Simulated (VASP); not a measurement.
# MnAs with PBE + D3(BJ) + U: from relaxation to properties, part 7 of 7

What structure and properties does PBE + D3(BJ) + U give MnAs, and how near are they to the measured ones? The start is a cell from a database of measured crystal structures.

VASP 6.6.1; PBE with D3(BJ), DFT+U (Mn d 3 eV), spin-polarised from a ferromagnetic start; plane waves and PAW (Mn_pv, As).

Still holding for the runs below: The magnetic state follows from one typed start and may not be the lowest. The k-mesh is coarse for a metal. A U on the itinerant d states of such a compound is hard to justify; it moves the bands at the Fermi level and favours large moments.

So far, moment of the cell, from the last line of the log (μB): step 2 (relaxing cell and atoms (PBE + D3(BJ) + U)) 7.99; step 3 (second relaxation) 7.99; step 6 (density of states (PBE + D3(BJ) + U)) 7.98; step 7 (optical spectrum (PBE + D3(BJ) + U)) 7.94. The relaxed cell has a = 3.762, c = 5.971 Å (conventional setting).

The database entry behind the starting cell differs from later determinations by our own check (0.1 to 0.3 % short, probably kX units), so it need not match the best structure at ambient conditions.

## Step 8: Electric field gradients (PBE + D3(BJ) + U)

Field gradients probe how far the charge around each nucleus departs from cubic symmetry; LASPH keeps the non-spherical terms inside the spheres.

Input file INCAR:

```
SYSTEM = MnAs
PREC = Accurate
ENCUT = 400
EDIFF = 1E-07
NELM = 100
ISMEAR = 0
SIGMA = 0.05
LREAL = .FALSE.
ALGO = Normal
GGA = PE
IVDW = 12
NBANDS = 26
ISPIN = 2
MAGMOM = 4.131 4.131 -0.197 -0.197
LDAU = .TRUE.
LDAUTYPE = 2
LDAUL = 2 -1
LDAUU = 3 0
LDAUJ = 0 0
LDAUPRINT = 1
LASPH = .TRUE.
LMAXMIX = 4
LORBIT = 11
LWAVE = .FALSE.
LCHARG = .FALSE.
KPAR = 4
LEFG = .TRUE.
```

Input file POSCAR:

```
MnAs
1.0
    3.7619062128      0.0000000000      0.0000000000
   -1.8809531064      3.2579063469      0.0000000000
    0.0000000000      0.0000000000      5.9710216440
Mn As
2 2
Direct
    0.0000000000      0.0000000000      0.0000000000
    0.0000000000      0.0000000000      0.5000000000
    0.3333333333      0.6666666667      0.2500000000
    0.6666666667      0.3333333333      0.7500000000
```

Input file KPOINTS:

```
Automatic mesh
0
Gamma
6 6 4
0 0 0
```

Potentials, in the order of the species: Mn_pv and As (PBE family, release 64).

Started as:

```console
$ mpirun -np 4 vasp_std
```

The log of the run:

```text
[... set-up lines as in an earlier step ...]
 entering main loop
       N       E                     dE             d eps       ncg     rms          rms(c)
DAV:   1     0.293980221708E+03    0.29398E+03   -0.17458E+04  2456   0.121E+03
DAV:   2    -0.813483978399E+01   -0.30212E+03   -0.29106E+03  2210   0.360E+02
DAV:   3    -0.254595302428E+02   -0.17325E+02   -0.16902E+02  2548   0.926E+01
DAV:   4    -0.258240971920E+02   -0.36457E+00   -0.36338E+00  2428   0.129E+01
DAV:   5    -0.258287852609E+02   -0.46881E-02   -0.46873E-02  2486   0.171E+00    0.152E+01
DAV:   6    -0.255050431076E+02    0.32374E+00   -0.28504E+01  2360   0.560E+01    0.191E+01
DAV:   7    -0.248016545335E+02    0.70339E+00   -0.52778E+00  2296   0.265E+01    0.730E+00
DAV:   8    -0.248819563396E+02   -0.80302E-01   -0.41527E-01  2548   0.484E+00    0.427E+00
DAV:   9    -0.248513330252E+02    0.30623E-01   -0.86504E-02  2444   0.275E+00    0.167E+00
DAV:  10    -0.248787920603E+02   -0.27459E-01   -0.24042E-02  2386   0.169E+00    0.540E-01
DAV:  11    -0.248817068911E+02   -0.29148E-02   -0.56460E-03  2468   0.552E-01    0.125E-01
DAV:  12    -0.248818866552E+02   -0.17976E-03   -0.65071E-04  2280   0.202E-01    0.697E-02
DAV:  13    -0.248819421083E+02   -0.55453E-04   -0.10474E-04  2598   0.741E-02    0.400E-02
DAV:  14    -0.248819462739E+02   -0.41656E-05   -0.16509E-05  2302   0.330E-02    0.283E-02
DAV:  15    -0.248819517953E+02   -0.55214E-05   -0.53844E-06  2404   0.218E-02    0.592E-03
DAV:  16    -0.248819516958E+02    0.99514E-07   -0.22713E-06  2328   0.894E-03    0.215E-03
DAV:  17    -0.248819517737E+02   -0.77842E-07   -0.26041E-07  1740   0.405E-03
ion   1
     0.0000000    -0.0000000    -0.0000000     0.5148809     0.0000000     0.0000000
     0.0000442    -0.0000000    -0.0000000     0.5148809     0.0000000     0.0000000
     0.0000608    -0.0000000    -0.0000000     0.5148809     0.0000000     0.0000000
     0.0000838    -0.0000000    -0.0000000     0.5148809     0.0000000     0.0000000
     0.0001154    -0.0000000    -0.0000000     0.5148809     0.0000000     0.0000000

     0.0000000    -0.0000000    -0.0000000     8.6820518    -0.0000000     0.0000001
     0.0000442    -0.0000000    -0.0000000     8.6819396    -0.0000000     0.0000001
     0.0000608    -0.0000000    -0.0000000     8.6818732    -0.0000000     0.0000001
     0.0000838    -0.0000000    -0.0000000     8.6817636    -0.0000000     0.0000001
     0.0001154    -0.0000000    -0.0000000     8.6815836    -0.0000000     0.0000001

ion   2
     0.0000000    -0.0000000     0.0000000     0.5148809    -0.0000000     0.0000000
     0.0000442    -0.0000000     0.0000000     0.5148809    -0.0000000     0.0000000
     0.0000608    -0.0000000     0.0000000     0.5148809    -0.0000000     0.0000000
     0.0000838    -0.0000000     0.0000000     0.5148809    -0.0000000     0.0000000
     0.0001154    -0.0000000     0.0000000     0.5148809    -0.0000000     0.0000000

     0.0000000    -0.0000000     0.0000000     8.6820518    -0.0000000     0.0000001
     0.0000442    -0.0000000     0.0000000     8.6819396    -0.0000000     0.0000001
     0.0000608    -0.0000000     0.0000000     8.6818732    -0.0000000     0.0000001
     0.0000838    -0.0000000     0.0000000     8.6817636    -0.0000000     0.0000001
     0.0001154    -0.0000000     0.0000000     8.6815836    -0.0000000     0.0000001

ion   3
     0.0000000    -0.0000000     0.0000000    -0.0088583     0.0000000     0.0000000
     0.0000490    -0.0000000     0.0000000    -0.0088583     0.0000000     0.0000000
     0.0000675    -0.0000000     0.0000000    -0.0088583     0.0000000     0.0000000
     0.0000929    -0.0000000     0.0000000    -0.0088583     0.0000000     0.0000000
     0.0001280    -0.0000000     0.0000000    -0.0088583     0.0000000     0.0000000

     0.0000000    -0.0000000     0.0000000     0.7838108     0.0000000     0.0000000
     0.0000490    -0.0000000     0.0000000     0.7837667     0.0000000     0.0000000
     0.0000675    -0.0000000     0.0000000     0.7837424     0.0000000     0.0000000
     0.0000929    -0.0000000     0.0000000     0.7837034     0.0000000     0.0000000
     0.0001280    -0.0000000     0.0000000     0.7836410     0.0000000     0.0000000

ion   4
     0.0000000    -0.0000000     0.0000000    -0.0088583    -0.0000000     0.0000000
     0.0000490    -0.0000000     0.0000000    -0.0088583    -0.0000000     0.0000000
     0.0000675    -0.0000000     0.0000000    -0.0088583    -0.0000000     0.0000000
     0.0000929    -0.0000000     0.0000000    -0.0088583    -0.0000000     0.0000000
     0.0001280    -0.0000000     0.0000000    -0.0088583    -0.0000000     0.0000000

     0.0000000    -0.0000000     0.0000000     0.7838108    -0.0000000     0.0000000
     0.0000490    -0.0000000     0.0000000     0.7837667    -0.0000000     0.0000000
     0.0000675    -0.0000000     0.0000000     0.7837424    -0.0000000     0.0000000
     0.0000929    -0.0000000     0.0000000     0.7837034    -0.0000000     0.0000000
     0.0001280    -0.0000000     0.0000000     0.7836410    -0.0000000     0.0000000

   1 F= -.26254900E+02 E0= -.26254278E+02  d E =-.124479E-02  mag=     7.9927
```

Elapsed: 24 s, on 4 MPI ranks of Intel Xeon Platinum 8259CL at 2.50GHz (Skylake/Cascade Lake), shared host; peak memory 0.89 GiB; 92 s of CPU time.

From OUTCAR (step 8):

```text
   NELECT =      36.0000    total number of electrons

atom =   1  type =  1  l = 2

 onsite density matrix

spin component  1

  0.9044  0.0000  0.0000  0.0214 -0.0000
  0.0000  0.8861 -0.0000  0.0000  0.0214
  0.0000 -0.0000  0.9205 -0.0000 -0.0000
  0.0214  0.0000 -0.0000  0.8861  0.0000
 -0.0000  0.0214 -0.0000  0.0000  0.9044

spin component  2

  0.0763  0.0000 -0.0000 -0.0640  0.0000
  0.0000  0.1190  0.0000 -0.0000 -0.0640
 -0.0000  0.0000  0.0529  0.0000 -0.0000
 -0.0640 -0.0000  0.0000  0.1190 -0.0000
  0.0000 -0.0640 -0.0000 -0.0000  0.0763

 occupancies and eigenvectors

  o =  0.0302  v =  0.0000  0.0000  0.0000  0.0000  0.0000 -0.0000  0.5844  0.0000 -0.0000  0.8115      0.0000  0.0000  0.0000  0.0000  0.0000  0.0000  0.0000  0.0000  0.0000  0.0000
  o =  0.0302  v =  0.0000  0.0000  0.0000  0.0000  0.0000 -0.8115 -0.0000 -0.0000 -0.5844 -0.0000      0.0000  0.0000  0.0000  0.0000  0.0000  0.0000  0.0000  0.0000  0.0000  0.0000
  o =  0.0529  v =  0.0000  0.0000  0.0000  0.0000  0.0000 -0.0000 -0.0000  1.0000 -0.0000 -0.0000      0.0000  0.0000  0.0000  0.0000  0.0000  0.0000  0.0000  0.0000  0.0000  0.0000
  o =  0.1651  v =  0.0000  0.0000  0.0000  0.0000  0.0000  0.0000  0.8115  0.0000 -0.0000 -0.5844      0.0000  0.0000  0.0000  0.0000  0.0000  0.0000  0.0000  0.0000  0.0000  0.0000
  o =  0.1651  v =  0.0000  0.0000  0.0000  0.0000  0.0000 -0.5844  0.0000  0.0000  0.8115 -0.0000      0.0000  0.0000  0.0000  0.0000  0.0000  0.0000  0.0000  0.0000  0.0000  0.0000
  o =  0.8720  v = -0.0000  0.8345 -0.0000  0.0000 -0.5510  0.0000  0.0000  0.0000  0.0000  0.0000      0.0000  0.0000  0.0000  0.0000  0.0000  0.0000  0.0000  0.0000  0.0000  0.0000
  o =  0.8720  v =  0.5510  0.0000 -0.0000 -0.8345 -0.0000  0.0000  0.0000  0.0000  0.0000  0.0000      0.0000  0.0000  0.0000  0.0000  0.0000  0.0000  0.0000  0.0000  0.0000  0.0000
  o =  0.9185  v = -0.0000 -0.5510 -0.0000 -0.0000 -0.8345  0.0000  0.0000  0.0000  0.0000  0.0000      0.0000  0.0000  0.0000  0.0000  0.0000  0.0000  0.0000  0.0000  0.0000  0.0000
  o =  0.9185  v =  0.8345 -0.0000 -0.0000  0.5510 -0.0000  0.0000  0.0000  0.0000  0.0000  0.0000      0.0000  0.0000  0.0000  0.0000  0.0000  0.0000  0.0000  0.0000  0.0000  0.0000
  o =  0.9205  v =  0.0000 -0.0000  1.0000  0.0000 -0.0000  0.0000  0.0000  0.0000  0.0000  0.0000      0.0000  0.0000  0.0000  0.0000  0.0000  0.0000  0.0000  0.0000  0.0000  0.0000

atom =   2  type =  1  l = 2

 onsite density matrix

spin component  1

  0.9044 -0.0000  0.0000 -0.0214 -0.0000
 -0.0000  0.8861  0.0000  0.0000 -0.0214
  0.0000  0.0000  0.9205 -0.0000 -0.0000
 -0.0214  0.0000 -0.0000  0.8861 -0.0000
 -0.0000 -0.0214 -0.0000 -0.0000  0.9044

spin component  2

  0.0763 -0.0000  0.0000  0.0640  0.0000
 -0.0000  0.1190 -0.0000 -0.0000  0.0640
  0.0000 -0.0000  0.0529 -0.0000 -0.0000
  0.0640 -0.0000 -0.0000  0.1190  0.0000
  0.0000  0.0640 -0.0000  0.0000  0.0763

 occupancies and eigenvectors

  o =  0.0302  v =  0.0000  0.0000  0.0000  0.0000  0.0000  0.0001  0.5844 -0.0000 -0.0000 -0.8115      0.0000  0.0000  0.0000  0.0000  0.0000  0.0000  0.0000  0.0000  0.0000  0.0000
  o =  0.0302  v =  0.0000  0.0000  0.0000  0.0000  0.0000  0.8115 -0.0000  0.0000 -0.5844  0.0001      0.0000  0.0000  0.0000  0.0000  0.0000  0.0000  0.0000  0.0000  0.0000  0.0000
  o =  0.0529  v =  0.0000  0.0000  0.0000  0.0000  0.0000 -0.0000 -0.0000 -1.0000  0.0000  0.0000      0.0000  0.0000  0.0000  0.0000  0.0000  0.0000  0.0000  0.0000  0.0000  0.0000
  o =  0.1651  v =  0.0000  0.0000  0.0000  0.0000  0.0000  0.0000 -0.8115  0.0000  0.0000 -0.5844      0.0000  0.0000  0.0000  0.0000  0.0000  0.0000  0.0000  0.0000  0.0000  0.0000
  o =  0.1651  v =  0.0000  0.0000  0.0000  0.0000  0.0000 -0.5844 -0.0000  0.0000 -0.8115 -0.0000      0.0000  0.0000  0.0000  0.0000  0.0000  0.0000  0.0000  0.0000  0.0000  0.0000
  o =  0.8720  v =  0.0000  0.8345  0.0000 -0.0000  0.5510  0.0000  0.0000  0.0000  0.0000  0.0000      0.0000  0.0000  0.0000  0.0000  0.0000  0.0000  0.0000  0.0000  0.0000  0.0000
  o =  0.8720  v =  0.5510  0.0000 -0.0000  0.8345  0.0000  0.0000  0.0000  0.0000  0.0000  0.0000      0.0000  0.0000  0.0000  0.0000  0.0000  0.0000  0.0000  0.0000  0.0000  0.0000
  o =  0.9185  v =  0.0000  0.5510 -0.0000  0.0000 -0.8345  0.0000  0.0000  0.0000  0.0000  0.0000      0.0000  0.0000  0.0000  0.0000  0.0000  0.0000  0.0000  0.0000  0.0000  0.0000
  o =  0.9185  v = -0.8345  0.0000 -0.0000  0.5510  0.0000  0.0000  0.0000  0.0000  0.0000  0.0000      0.0000  0.0000  0.0000  0.0000  0.0000  0.0000  0.0000  0.0000  0.0000  0.0000
  o =  0.9205  v =  0.0000 -0.0000 -1.0000 -0.0000  0.0000  0.0000  0.0000  0.0000  0.0000  0.0000      0.0000  0.0000  0.0000  0.0000  0.0000  0.0000  0.0000  0.0000  0.0000  0.0000

 E-fermi :   6.2656

 spin component 1
 k-point     1 :       0.0000    0.0000    0.0000
  band No.  band energies     occupation
    ...
     15       1.8323      1.00000
     16       1.8323      1.00000
     17       2.4069      1.00000
     18       2.4069      1.00000
     19       3.4930      1.00000
     20       6.8461      0.00000
     21       6.8461      0.00000
     22       7.3866      0.00000
     23       8.2960      0.00000
     24       8.2960      0.00000
    ...

 k-point     2 :       0.1667    0.0000    0.0000
  band No.  band energies     occupation
    ...
     17       2.3140      1.00000
     18       2.3988      1.00000
     19       3.4714      1.00000
     20       4.8944      1.00000
     21       6.1143      0.99999
     22       6.6828      0.00000
     23       7.5834      0.00000
     24       8.3799      0.00000
     25      11.0042      0.00000
     26      11.7948      0.00000

 Edisp (eV)   -1.37295

  Total      -0.00199    -0.00199    -0.00834     0.00000     0.00000     0.00000
  in kB      -0.04366    -0.04366    -0.18269     0.00000     0.00000     0.00000
  external pressure =       -0.09 kB  Pullay stress =        0.00 kB

 POSITION                                       TOTAL-FORCE (eV/Angst)
 -----------------------------------------------------------------------------------
      0.00000      0.00000      0.00000        -0.000000      0.000000      0.000000
      0.00000      0.00000      2.98551        -0.000000      0.000000      0.000000
     -0.00000      2.17194      1.49276         0.000000      0.000000     -0.000000
      1.88095      1.08597      4.47827         0.000000      0.000000      0.000000
 -----------------------------------------------------------------------------------
    total drift:                               -0.000000      0.000000     -0.000000

  FREE ENERGIE OF THE ION-ELECTRON SYSTEM (eV)
  ---------------------------------------------------
  free  energy   TOTEN  =       -26.2549004333 eV

  energy  without entropy=      -26.2536556473  energy(sigma->0) =      -26.25427804

 Electric field gradients after diagonalization (V/A^2)
 (convention: |V_zz| > |V_xx| > |V_yy|)
----------------------------------------------------------------------
 ion       V_xx      V_yy      V_zz     asymmetry (V_yy - V_xx)/ V_zz
----------------------------------------------------------------------
   1       5.383     5.373   -10.756       0.001
   2       5.383     5.373   -10.756       0.001
   3       0.519     0.518    -1.037       0.000
   4       0.519     0.518    -1.037       0.000
----------------------------------------------------------------------

[... 11 parts as in an earlier step ...]

[... 12 further parts left out ...]
```

Numbers from this step:

```
SCF cycles                                        : 17
bands                                             : 26
irreducible k-points                              : 21
free energy (TOTEN)                               : -26.25 eV
energy at zero smearing                           : -26.25 eV
Fermi energy                                      : 6.266 eV
pressure                                          : -0.009000 GPa
moment of the cell, from the last line of the log : 7.993 μB
```

Electric field gradients, by row:

| atom | Vxx (V/Å²) | Vyy (V/Å²) | Vzz (V/Å²) | asymmetry |
| --- | --- | --- | --- | --- |
| Mn1 | 5.383 | 5.373 | -10.76 | 0.001 |
| Mn2 | 5.383 | 5.373 | -10.76 | 0.001 |
| As3 | 0.519 | 0.518 | -1.037 | 0 |
| As4 | 0.519 | 0.518 | -1.037 | 0 |

The largest gradient, -10.76 V/Å², sits on Mn1 and like sites; times the quadrupole moment of a nucleus that has one, it gives the coupling that NMR and NQR see.

## Step 9: Outcome

| Item | Value |
| --- | --- |
| relaxed volume | 18.30 Å³/atom |
| relaxed conventional cell a, b, c | 3.762, 3.762, 5.971 Å; angles 90.0, 90.0, 120.0° |
| space group after relaxing, within 0.02 Å | P6_3/mmc (No. 194) |
| moment of the cell (9×9×5 mesh) | 7.98 μB |
| largest site moment (9×9×5 mesh) | 4.13 μB on Mn1 |
| band gap | none, a metal |
| DOS at the Fermi level | 0.982 states/eV/cell |
| largest field gradient Vzz | -10.76 V/Å² on Mn1 |

What this shows: With PBE + D3(BJ) + U, MnAs relaxes to 18.30 Å³/atom in space group P6_3/mmc, comes out as a metal and keeps moments of up to 4.13 μB (9×9×5 mesh). Against the listed cell the volume lies +7.9 % (a +1.4 %, c +4.9 %). Band structure (PBE + D3(BJ) + U), spin up: Of the bands kept, 5 cross the Fermi level on this path. Band structure (PBE + D3(BJ) + U), spin down: Of the bands kept, 4 cross the Fermi level on this path. Spin-orbit coupling is left out; it would split some degenerate bands. The k-sampling is coarse for a metal, so the Fermi level, moments, pressures and the shape of the cell carry errors. Only the typed magnetic starts were tried, so the magnetic ground state may differ and with it the other results. In such a metal, moments, volume and the states at the Fermi level hinge on the chosen U. No search among competing phases was made, and a listed structure need not be the one stable at ambient conditions. All values are for a static lattice at zero temperature.

Comparison with the measured values:

```
                                            quantity  measured  PBE with D3(BJ), DFT+U
                              lattice constant a (Å)   3.72132          3.762 (+1.1 %)
                              lattice constant c (Å)   5.70548          5.971 (+4.7 %)
moment of Mn (spin moment of the cell, by atom) (μB)       3.4          3.99 (+17.3 %)
```

Measured values from pmc:11337163 (2024) and arxiv:2408.07781 (2024).

How well it matches: The lattice constant a is off by +1.1 %. The lattice constant c is off by +4.7 %. The moment of Mn is off by +17.3 %. For lattice constants the calculation has a static lattice, without zero-point motion or thermal expansion (measured at up to 298 K).

[Lines on the potential files, build, host, timing and source positions are cut from VASP's logs without a mark.]

[Logs are printed without paths, hosts, clocks, repeated set-up lines and the standing remarks that a program may print on its own settings, such as how far it seeks lower states.]

[Hosts, paths, dates, database ids (printed as entryN), source tags and the programs' standing remarks are cut or masked in the printed files.]

[A measured line is paired with the nearest computed mode of its activity, which favours agreement.]

[In band tables of VASP the shares of atoms and orbitals are scaled to a sum of 1 inside the atoms' spheres.]
